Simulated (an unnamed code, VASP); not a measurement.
# CdH2O2: VASP beside the unnamed code

Wanted: the spread between two codes on one cell, functional and k mesh.

Program: the unnamed code. Level of theory: plane waves, with VASP 6.6.1 beside it; single point at HSE06. Results are calculated unless marked as measured.

### Step 1. Starting point

Symmetry: P-3m1, No. 164, trigonal system. Conventional cell: a = 3.516 Å, b = 3.516 Å, c = 4.643 Å, α = 90.00°, β = 90.00°, γ = 120.00°. Nearest to Cd lie 6 O at 2.30 Å. Nearest to O lie 1 H at 0.98 Å and 3 Cd at 2.30 Å. Nearest to H lie 1 O at 0.98 Å. Farther neighbours and most contacts between anions are not listed.

### Step 2. The unnamed code: single point, HSE06

The unnamed code runs on its default PAW (the set named soft_2) files.

With cell and atoms fixed, the geometry can't cause a difference; cores, projectors, grids and the points listed under the comparison can.

The input, input.yaml:

```yaml
crystal:
  lattice:
    - [3.5155259648, 0.0, 0.0]
    - [-1.7577629824, 3.0445347931, 0.0]
    - [0.0, 0.0, 4.64297929]
  atoms:
    - { symbol: Cd, position: [0.0, 0.0, 0.0] }
    - { symbol: O, position: [0.66666667, 0.33333333, 0.7647888761] }
    - { symbol: O, position: [0.33333333, 0.66666667, 0.2352111239] }
    - { symbol: H, position: [0.66666667, 0.33333333, 0.5528399165] }
    - { symbol: H, position: [0.33333333, 0.66666667, 0.4471600835] }
hamiltonian:
  xc: { exchange: pbe, correlation: pbe, exx: { coeff: 0.25, omega: 0.2 } }
  pseudopotentials: { kind: paw }
kpoints:
  mp_grid: { grid: [6, 6, 4] }
scf:
  occupations: { method: gaussian, width: 0.01 }
  n_extra_bands: 5
output:
  forces: true
  stress: true
  eigenvalues: true
```

Command:

```bash
> dft run input.yaml --threads 4 --pin off --max-ram 9216MiB --backend cpu --events-out ev --progress --plain --runs-dir out
```

Numbers of over 12 decimals in the logs are rounded to 6 here.

The program printed:

```text
Warning: output.stress: scf.convergence.dr2_threshold = 1e-7 eV (the SCF's general default) is looser than the 5e-10 eV advised for a printed stress (1e-10 eV for each atom of the cell: 5). What an SCF threshold leaves in a stress goes as its square root, and in the free energy as the threshold itself, and one threshold admits the most on a small cell: [figures from the program's tests cut] Set scf.convergence.dr2_threshold to 5e-10 eV or tighter. The threshold is an SCF's pass mark: one that does not reach it within its budget of iterations ends unconverged, or closes short of it on a stop that the run arms, and scf.convergence.dr2_threshold's page says what that costs each kind of run
Warning: output.stress: scf.exx.energy_threshold = 1e-6 eV is looser than the 5e-8 eV advised for a stress under a hybrid functional (1e-8 eV for each atom of the cell: 5). Every SCF of the exchange loop can meet its threshold on dr2 while the loop round them stops early: no threshold on dr2 bounds what that leaves in the stress. Set scf.exx.energy_threshold to 5e-8 eV or tighter. The threshold is the loop's pass mark: a loop that does not reach it within its budget of cycles ends unconverged, and scf.exx.energy_threshold's page has the law
scf.n_extra_bands = 5 over 17 filled bands (N_el = 34.0): the run solves 22 bands
Engine: dft, aarch64-unknown-linux-gnu
Pseudopotentials: kind: paw
Pseudopotential: Cd, paw, valence charge 20, recommended cutoff 420 eV (normal), Cd.paw
Pseudopotential: O, paw, valence charge 6, recommended cutoff 420 eV (normal), O.paw
Pseudopotential: H, paw, valence charge 1, recommended cutoff 420 eV (normal), H.paw
Functional definition: unnamed
  parameter a_1 = 0.25
  parameter omega_1 = 0.2/angstrom
  exchange = pbe_x + (-a_1)*pbe_x_sr(omega_1) + a_1*exact_x_sr(omega_1)
  correlation = pbe_c
Crystal: 5 atoms, lattice volume = 49.694 Å³
Basis set: ecut = 420 eV, 981 PW (Γ), exchange–correlation on 48×48×64 points (8 copies of the dense FFT grid, shifted against one another)
Bands: 22, of which v1, the nominal top of the filled ones, is band 17 counted from 1 (16 counted from 0)
Symmetry: 12 space group operations
Space group: P-3m1 (ITA 164), of the structure as read, at distance tolerance 3.7e-5 Å
k-points: 24 of 144
Non-local potential: Cd, projectors of the file, l = 0: 3, l = 1: 2, l = 2: 2, l = 3: 1
Non-local potential: O, projectors of the file, l = 0: 2, l = 1: 2, l = 2: 1
Non-local potential: H, projectors of the file, l = 0: 2, l = 1: 1
PAW form: soft (Blöchl's): semilocal exchange-correlation on the pseudo side does not see the compensation charge
PAW frozen core: Cd, regenerated for the run's functional, and the local potential with it (the file was generated under x = pbe(κ = 0.804, μ = 0.219515), c = pbe(β = 0.066725))
PAW frozen core: O, regenerated for the run's functional, and the local potential with it (the file was generated under x = pbe(κ = 0.804, μ = 0.219515), c = pbe(β = 0.066725))
PAW one-centre angular grid: Cd, 590 points (default); XC on 64 Gauss nodes
PAW one-centre angular grid: O, 110 points (default); XC on 96 Gauss nodes
PAW one-centre angular grid: H, 110 points (default); XC on 64 Gauss nodes
Initial density: superposition of atomic densities (neutral atoms: chi_scale 0, normalization atom), corrected by the library's trained network
Initial wavefunctions: pseudopotential atomic-orbital guess
Functional: x = pbe(κ = 0.804, μ = 0.219515), c = pbe(β = 0.066725), warm-up for x = pbe(κ = 0.804, μ = 0.219515) + 0.25 (exact − pbe) at short range (hse, ω = 0.2 Å⁻¹), c = pbe(β = 0.066725)
SCF iter   1: F=—  HF=-9421.244008 eV  |F-HF|=—  |Δ(HF+E_count)|=         —  Δρ=1.46e-3  dr2=9.00e-4  ethr=1.77e-3  ⟨swp⟩=8.1  Hψ=2303  notcnv=0
preconditioner: auto → none  [insulator: Δε(μ)=1.720 eV  Ē_g=14.971 eV  σ=0.010 eV  W_gap=1.00  n_scr=20 (ndim 8)  ℏωp=26.9 eV  f_vac=0.078  D(μ)=0.00/eV (n_scr^D=0)]
SCF iter   2: F=-9421.243713 eV  HF=-9421.244103 eV  |F-HF|=3.91e-4  |Δ(HF+E_count)|=   9.55e-5  Δρ=7.98e-4  dr2=1.46e-4  ethr=2.65e-6  ⟨swp⟩=5.2  Hψ=1639  notcnv=0  defer=14
SCF 1 stopped early in 2 iterations: F = -9421.243713 eV  dr2 = 1.46e-4
  greatest PAW one-centre occupation: 1.000 electrons in one spin orbital (limit 2), on the Cd atom at site 0 (counted from 0), in its partial waves of l = 1
Initial density: handed on by an earlier stage of this run
Initial wavefunctions: those handed on with the density
Functional: x = pbe(κ = 0.804, μ = 0.219515) + 0.25 (exact − pbe) at short range (hse, ω = 0.2 Å⁻¹), c = pbe(β = 0.066725)
Exchange kernel: α = 0.2500, screened, ω = 0.2000 Å⁻¹, Wigner–Seitz truncation, v(0) = 1127.7869 eV·Å³, q-mesh 6×6×4, nearest image of the exchange supercell L = 18.57 Å, pair-density grid 15×15×24, without the augmentation charges, whose exchange is taken in its separable form by FFT convolution over the k-point mesh (sized by the pseudopotential files, 24×24×32 at the most), smooth part of the exact exchange by density-matrix convolution
Frozen-core exchange: fock
SCF iter   1: F=—  HF=-9424.644716 eV  |F-HF|=—  |Δ(HF+E_count)|=         —  Δρ=9.21e-3  dr2=3.41e-2  ethr=4.28e-6  ⟨swp⟩=5.7  Hψ=2192  notcnv=0
preconditioner: auto → none  [insulator: Δε(μ)=3.370 eV  Ē_g=17.490 eV  σ=0.010 eV  W_gap=1.00  n_scr=20 (ndim 8)  ℏωp=26.9 eV  f_vac=0.078  D(μ)=0.00/eV (n_scr^D=0)]
SCF iter   2: F=—  HF=-9424.636235 eV  |F-HF|=—  |Δ(HF+E_count)|=   8.48e-3  Δρ=5.00e-3  dr2=5.68e-3  ethr=4.28e-6  ⟨swp⟩=4.0  Hψ=1847  notcnv=0
SCF iter   3: F=—  HF=-9424.648290 eV  |F-HF|=—  |Δ(HF+E_count)|=   1.21e-2  Δρ=2.54e-3  dr2=2.80e-3  ethr=4.28e-6  ⟨swp⟩=4.0  Hψ=1515  notcnv=0
iter 4 solved again at ethr=2.06e-7 eV; its pass at ethr=4.28e-6 eV (dr2=7.00e-5 eV) is discarded
SCF iter   4: F=—  HF=-9424.647551 eV  |F-HF|=—  |Δ(HF+E_count)|=   7.39e-4  Δρ=4.74e-4  dr2=1.20e-4  ethr=2.06e-7  ⟨swp⟩=2.0  Hψ=2099  notcnv=0
SCF iter   5: F=—  HF=-9424.647815 eV  |F-HF|=—  |Δ(HF+E_count)|=   2.64e-4  Δρ=4.91e-4  dr2=1.14e-4  ethr=2.06e-7  ⟨swp⟩=3.9  Hψ=1207  notcnv=0
SCF iter   6: F=—  HF=-9424.647786 eV  |F-HF|=—  |Δ(HF+E_count)|=   2.88e-5  Δρ=1.44e-4  dr2=1.02e-5  ethr=2.06e-7  ⟨swp⟩=3.8  Hψ=1217  notcnv=0
SCF iter   7: F=-9424.647782 eV  HF=-9424.647783 eV  |F-HF|=3.45e-7  |Δ(HF+E_count)|=   3.16e-6  Δρ=3.02e-5  dr2=4.73e-7  ethr=2.94e-8  ⟨swp⟩=3.0  Hψ=1049  notcnv=0
SCF 2 stopped early in 7 iterations: F = -9424.647782 eV  dr2 = 4.73e-7
  Residual-converged pass: ⟨swp⟩=3.4  Hψ=1290  notcnv=0  max |occ|·‖R‖ = 6.5e-6 eV (tolerance 6.7e-6 eV)  dr2=4.40e-7  dr2_onsite=2.83e-8  max |Δocc| = 0.0e0
  greatest PAW one-centre occupation: 1.001 electrons in one spin orbital (limit 2), on the Cd atom at site 0 (counted from 0), in its partial waves of l = 1
hybrid outer 1: dexx = +1.438e-2 eV, tail = 3.90e-5 eV
Exchange kernel: α = 0.2500, screened, ω = 0.2000 Å⁻¹, Wigner–Seitz truncation, v(0) = 1127.7869 eV·Å³, q-mesh 6×6×4, nearest image of the exchange supercell L = 18.57 Å, pair-density grid 15×15×24, without the augmentation charges, whose exchange is taken in its separable form by FFT convolution over the k-point mesh (sized by the pseudopotential files, 24×24×32 at the most), smooth part of the exact exchange by density-matrix convolution
Frozen-core exchange: fock
SCF iter   1: F=—  HF=-9424.647824 eV  |F-HF|=—  |Δ(HF+E_count)|=         —  Δρ=5.46e-5  dr2=3.48e-7  ethr=5.74e-7  ⟨swp⟩=4.0  Hψ=1215  notcnv=0
preconditioner: auto → none  [insulator: Δε(μ)=3.384 eV  Ē_g=17.456 eV  σ=0.010 eV  W_gap=1.00  n_scr=20 (ndim 8)  ℏωp=26.9 eV  f_vac=0.093  D(μ)=0.00/eV (n_scr^D=0)]
SCF iter   2: F=—  HF=-9424.647825 eV  |F-HF|=—  |Δ(HF+E_count)|=   4.02e-7  Δρ=2.92e-5  dr2=1.57e-7  ethr=9.25e-10  ⟨swp⟩=4.0  Hψ=1522  notcnv=0
SCF iter   3: F=—  HF=-9424.647825 eV  |F-HF|=—  |Δ(HF+E_count)|=   1.78e-8  Δρ=1.21e-5  dr2=1.86e-8  ethr=4.20e-10  ⟨swp⟩=2.7  Hψ=962  notcnv=0
SCF iter   4: F=-9424.647825 eV  HF=-9424.647825 eV  |F-HF|=1.89e-9  |Δ(HF+E_count)|=   2.44e-8  Δρ=2.99e-6  dr2=2.18e-9  ethr=5.14e-11  ⟨swp⟩=3.4  Hψ=1460  notcnv=0  defer=4
SCF 3 converged in 4 iterations: F = -9424.647825 eV  dr2 = 2.18e-9
  Residual-converged pass: ⟨swp⟩=3.0  Hψ=1125  notcnv=0  max |occ|·‖R‖ = 6.9e-7 eV (tolerance 7.0e-7 eV)  dr2=2.19e-9  dr2_onsite=3.04e-10  max |Δocc| = 0.0e0
hybrid outer 2: dexx = +3.484e-7 eV, tail = 2.93e-8 eV, Δε = 3.00e-3 eV (about 9.92e-5 eV left of the loop's levels), ΔF = 2.51e-3 eV/Å (tail 5.73e-4)
hybrid SCF converged: 2 outer / 11 inner (+2 warm-up), last move |dexx| = 3.48e-7 eV, tail = 2.93e-8 eV
Stability not checked: this state was not tested for a lower state beside it, because the functional holds exact exchange (a hybrid, or Hartree-Fock), whose exchange loop this test does not read (fock_operator; see scf.lower_state_search)
Free energy (F): -9424.647825 eV
Frozen-core exchange: fock
Harris-Foulkes:  -9424.647825 eV  (|F-HF|=1.89e-9)
Internal energy: -9424.647825 eV  (E = F + TS)
E sigma→0 (E₀):  -9424.647825 eV
Fermi energy:    6.640995 eV
--- Per-component energies (eV) ---
  E_band       = -602.650503
  E_kinetic    = 886.223752
  E_local      = -4571.631236  (includes V_loc(G=0)·N_el)
  E_nonlocal   = 134.786919
  E_hartree    = 2044.074231
  E_xc         = -272.478255
  E_vxc        = -341.952805  (∫ρ·V_xc dr)
  E_exx        = -131.627313  (= α·E_x^exact, valence–valence)
  E_paw        = -4345.348126  (= ΣΔE_a)
  E_vpaw       = -534.972236  (= ΣTr[D̂ρ^β])
  E_aug_tail   = 0.002416  (compensation charges beyond the density's cutoff)
  E_ewald      = -3167.994785
  E_core_change = -0.655428  (= ΣΔE_core)
  E_smearing   = -0.000000  (= −TS)
  E_closure    = -0.000000  (closes the sum)
  Σ components = -9424.647825   (vs F -9424.647825, Δ=1.82e-12)
--- Forces (eV/Å), atoms counted from 1 ---
  atom   1  Cd    -0.00000000     0.00000000     0.00000000
  atom   2  O     -0.00000000     0.00000000    -1.17484413
  atom   3  O      0.00000000    -0.00000000     1.17484413
  atom   4  H      0.00000000    -0.00000000     1.12951211
  atom   5  H     -0.00000000     0.00000000    -1.12951211
  max |Σ_I F_I| component: 4.63e-18 eV/Å
--- Stress (GPa, compression-positive) ---
        1.409818      -0.000000       0.000000
       -0.000000       1.409818       0.000000
        0.000000       0.000000      -5.309337
  P = ⅓ Tr σ = -0.8299 GPa (-8.299 kbar)
--- Band table (eV; the first three rows and the last of 24) ---
  k-point 0: bands = [... 13 lower, 3.8195, 3.8195, 4.5872, 4.5872, 8.3328, 12.8430, 17.2452, 19.8747, ... 1 higher]
  k-point 1: bands = [... 13 lower, 3.6812, 3.6812, 4.7415, 4.7415, 9.2242, 12.6699, 16.8581, 19.8464, ... 1 higher]
  k-point 2: bands = [... 13 lower, 3.5743, 3.5743, 4.8650, 4.8650, 11.0797, 11.2419, 17.9732, 18.0366, ... 1 higher]
  k-point 23: bands = [... 13 lower, 1.6214, 2.4446, 3.9724, 3.9724, 14.3458, 14.8700, 15.5197, 15.5197, ... 1 higher]
```

It took 13 s on 4 threads of Arm Neoverse V1, shared host; peak memory 1.3 GiB.

The run ends at a pressure of -0.83 GPa, with forces up to 1.2 eV/Å.

### Step 3. VASP: single point, HSE06

The same cell, functional, mesh and smearing now go to VASP, with its own data sets and cutoff.

Lines of VASP's logs that name or quote its potential files are left out.

The input, INCAR:

```
SYSTEM = CdH2O2
PREC = Accurate
ENCUT = 420
EDIFF = 1E-08
NELM = 100
ISMEAR = 0
SIGMA = 0.01
LREAL = .FALSE.
ALGO = Normal
LHFCALC = .TRUE.
AEXX = 0.25
GGA = PE
HFSCREEN = 0.2
LASPH = .TRUE.
NBANDS = 19
PRECFOCK = Fast
LORBIT = 11
LWAVE = .TRUE.
LCHARG = .FALSE.
KPAR = 4
```

The input, POSCAR:

```
CdH2O2
1.0
    3.5155259648      0.0000000000      0.0000000000
   -1.7577629824      3.0445347931      0.0000000000
    0.0000000000      0.0000000000      4.6429792900
Cd O H
1 2 2
Direct
    0.0000000000      0.0000000000      0.0000000000
    0.6666666700      0.3333333300      0.7647888761
    0.3333333300      0.6666666700      0.2352111239
    0.6666666700      0.3333333300      0.5528399165
    0.3333333300      0.6666666700      0.4471600835
```

The input, KPOINTS:

```
Automatic mesh
0
Gamma
6 6 4
0 0 0
```

Potentials, in the order of the species: Cd, O and H (PBE family, release 64).

Command:

```bash
> mpirun -np 4 vasp_std
```

The program printed:

```text
[banner, memory and clock lines left out]
running    4 mpi-ranks, on    1 nodes
 distrk:  each k-point on    1 cores,    4 groups
 distr:  one band on    1 cores,    1 groups

 POSCAR found type information on POSCAR CdO H
 POSCAR found :  3 types and       5 ions
 LDA part: xc-table for (Slater+PW92), standard interpolation
 found WAVECAR, reading the header
 POSCAR, INCAR and KPOINTS ok, starting setup
 FFT: planning ... GRIDC
 FFT: planning ... GRID_SOFT
 FFT: planning ... GRID
 reading WAVECAR
 the WAVECAR file was read successfully
 initial charge from wavefunction
 entering main loop
       N       E                     dE             d eps       ncg     rms          rms(c)
DAV:   1    -0.282592544694E+02   -0.28259E+02   -0.25397E+00   939   0.148E+01    0.271E+00
DAV:   2    -0.282254854439E+02    0.33769E-01   -0.15498E-01   975   0.422E+00    0.125E+00
DAV:   3    -0.282142109253E+02    0.11275E-01   -0.46024E-02  1002   0.187E+00    0.698E-01
DAV:   4    -0.282127847743E+02    0.14262E-02   -0.37016E-03  1023   0.728E-01    0.437E-01
DAV:   5    -0.282121479675E+02    0.63681E-03   -0.11616E-03   971   0.330E-01    0.257E-01
DAV:   6    -0.282120388335E+02    0.10913E-03   -0.19091E-04  1004   0.119E-01    0.148E-01
DAV:   7    -0.282120017757E+02    0.37058E-04   -0.41317E-05  1008   0.596E-02    0.874E-02
DAV:   8    -0.282119958638E+02    0.59119E-05   -0.17525E-05   978   0.351E-02    0.538E-02
DAV:   9    -0.282119959368E+02   -0.72994E-07   -0.32185E-06   989   0.169E-02    0.333E-02
DAV:  10    -0.282119967761E+02   -0.83932E-06   -0.12290E-06   999   0.108E-02    0.202E-02
DAV:  11    -0.282119975128E+02   -0.73668E-06   -0.50563E-07   980   0.659E-03    0.122E-02
DAV:  12    -0.282119979656E+02   -0.45283E-06   -0.22563E-07   984   0.413E-03    0.745E-03
DAV:  13    -0.282119982270E+02   -0.26144E-06   -0.10145E-07   977   0.268E-03    0.458E-03
DAV:  14    -0.282119983598E+02   -0.13277E-06   -0.45161E-08   951   0.176E-03    0.282E-03
DAV:  15    -0.282119984278E+02   -0.68027E-07   -0.21080E-08   801   0.120E-03    0.174E-03
DAV:  16    -0.282119984611E+02   -0.33216E-07   -0.10153E-08   782   0.840E-04    0.107E-03
DAV:  17    -0.282119984803E+02   -0.19278E-07   -0.46911E-09   782   0.557E-04    0.658E-04
DAV:  18    -0.282119984899E+02   -0.95665E-08   -0.22285E-09   747   0.374E-04
   1 F= -.28211998E+02 E0= -.28211998E+02  d E =-.335173E-36
 writing wavefunctions
```

(Part 1 of 2 ends here.)

[Lines on the potential files, build, host, timing and source positions are cut from VASP's logs without a mark.]

[Logs are printed without paths, hosts, clocks, repeated set-up lines and the standing remarks that a program may print on its own settings, such as how far it seeks lower states.]

[Hosts, paths, dates, database ids (printed as entryN), source tags and the programs' standing remarks are cut or masked in the printed files.]
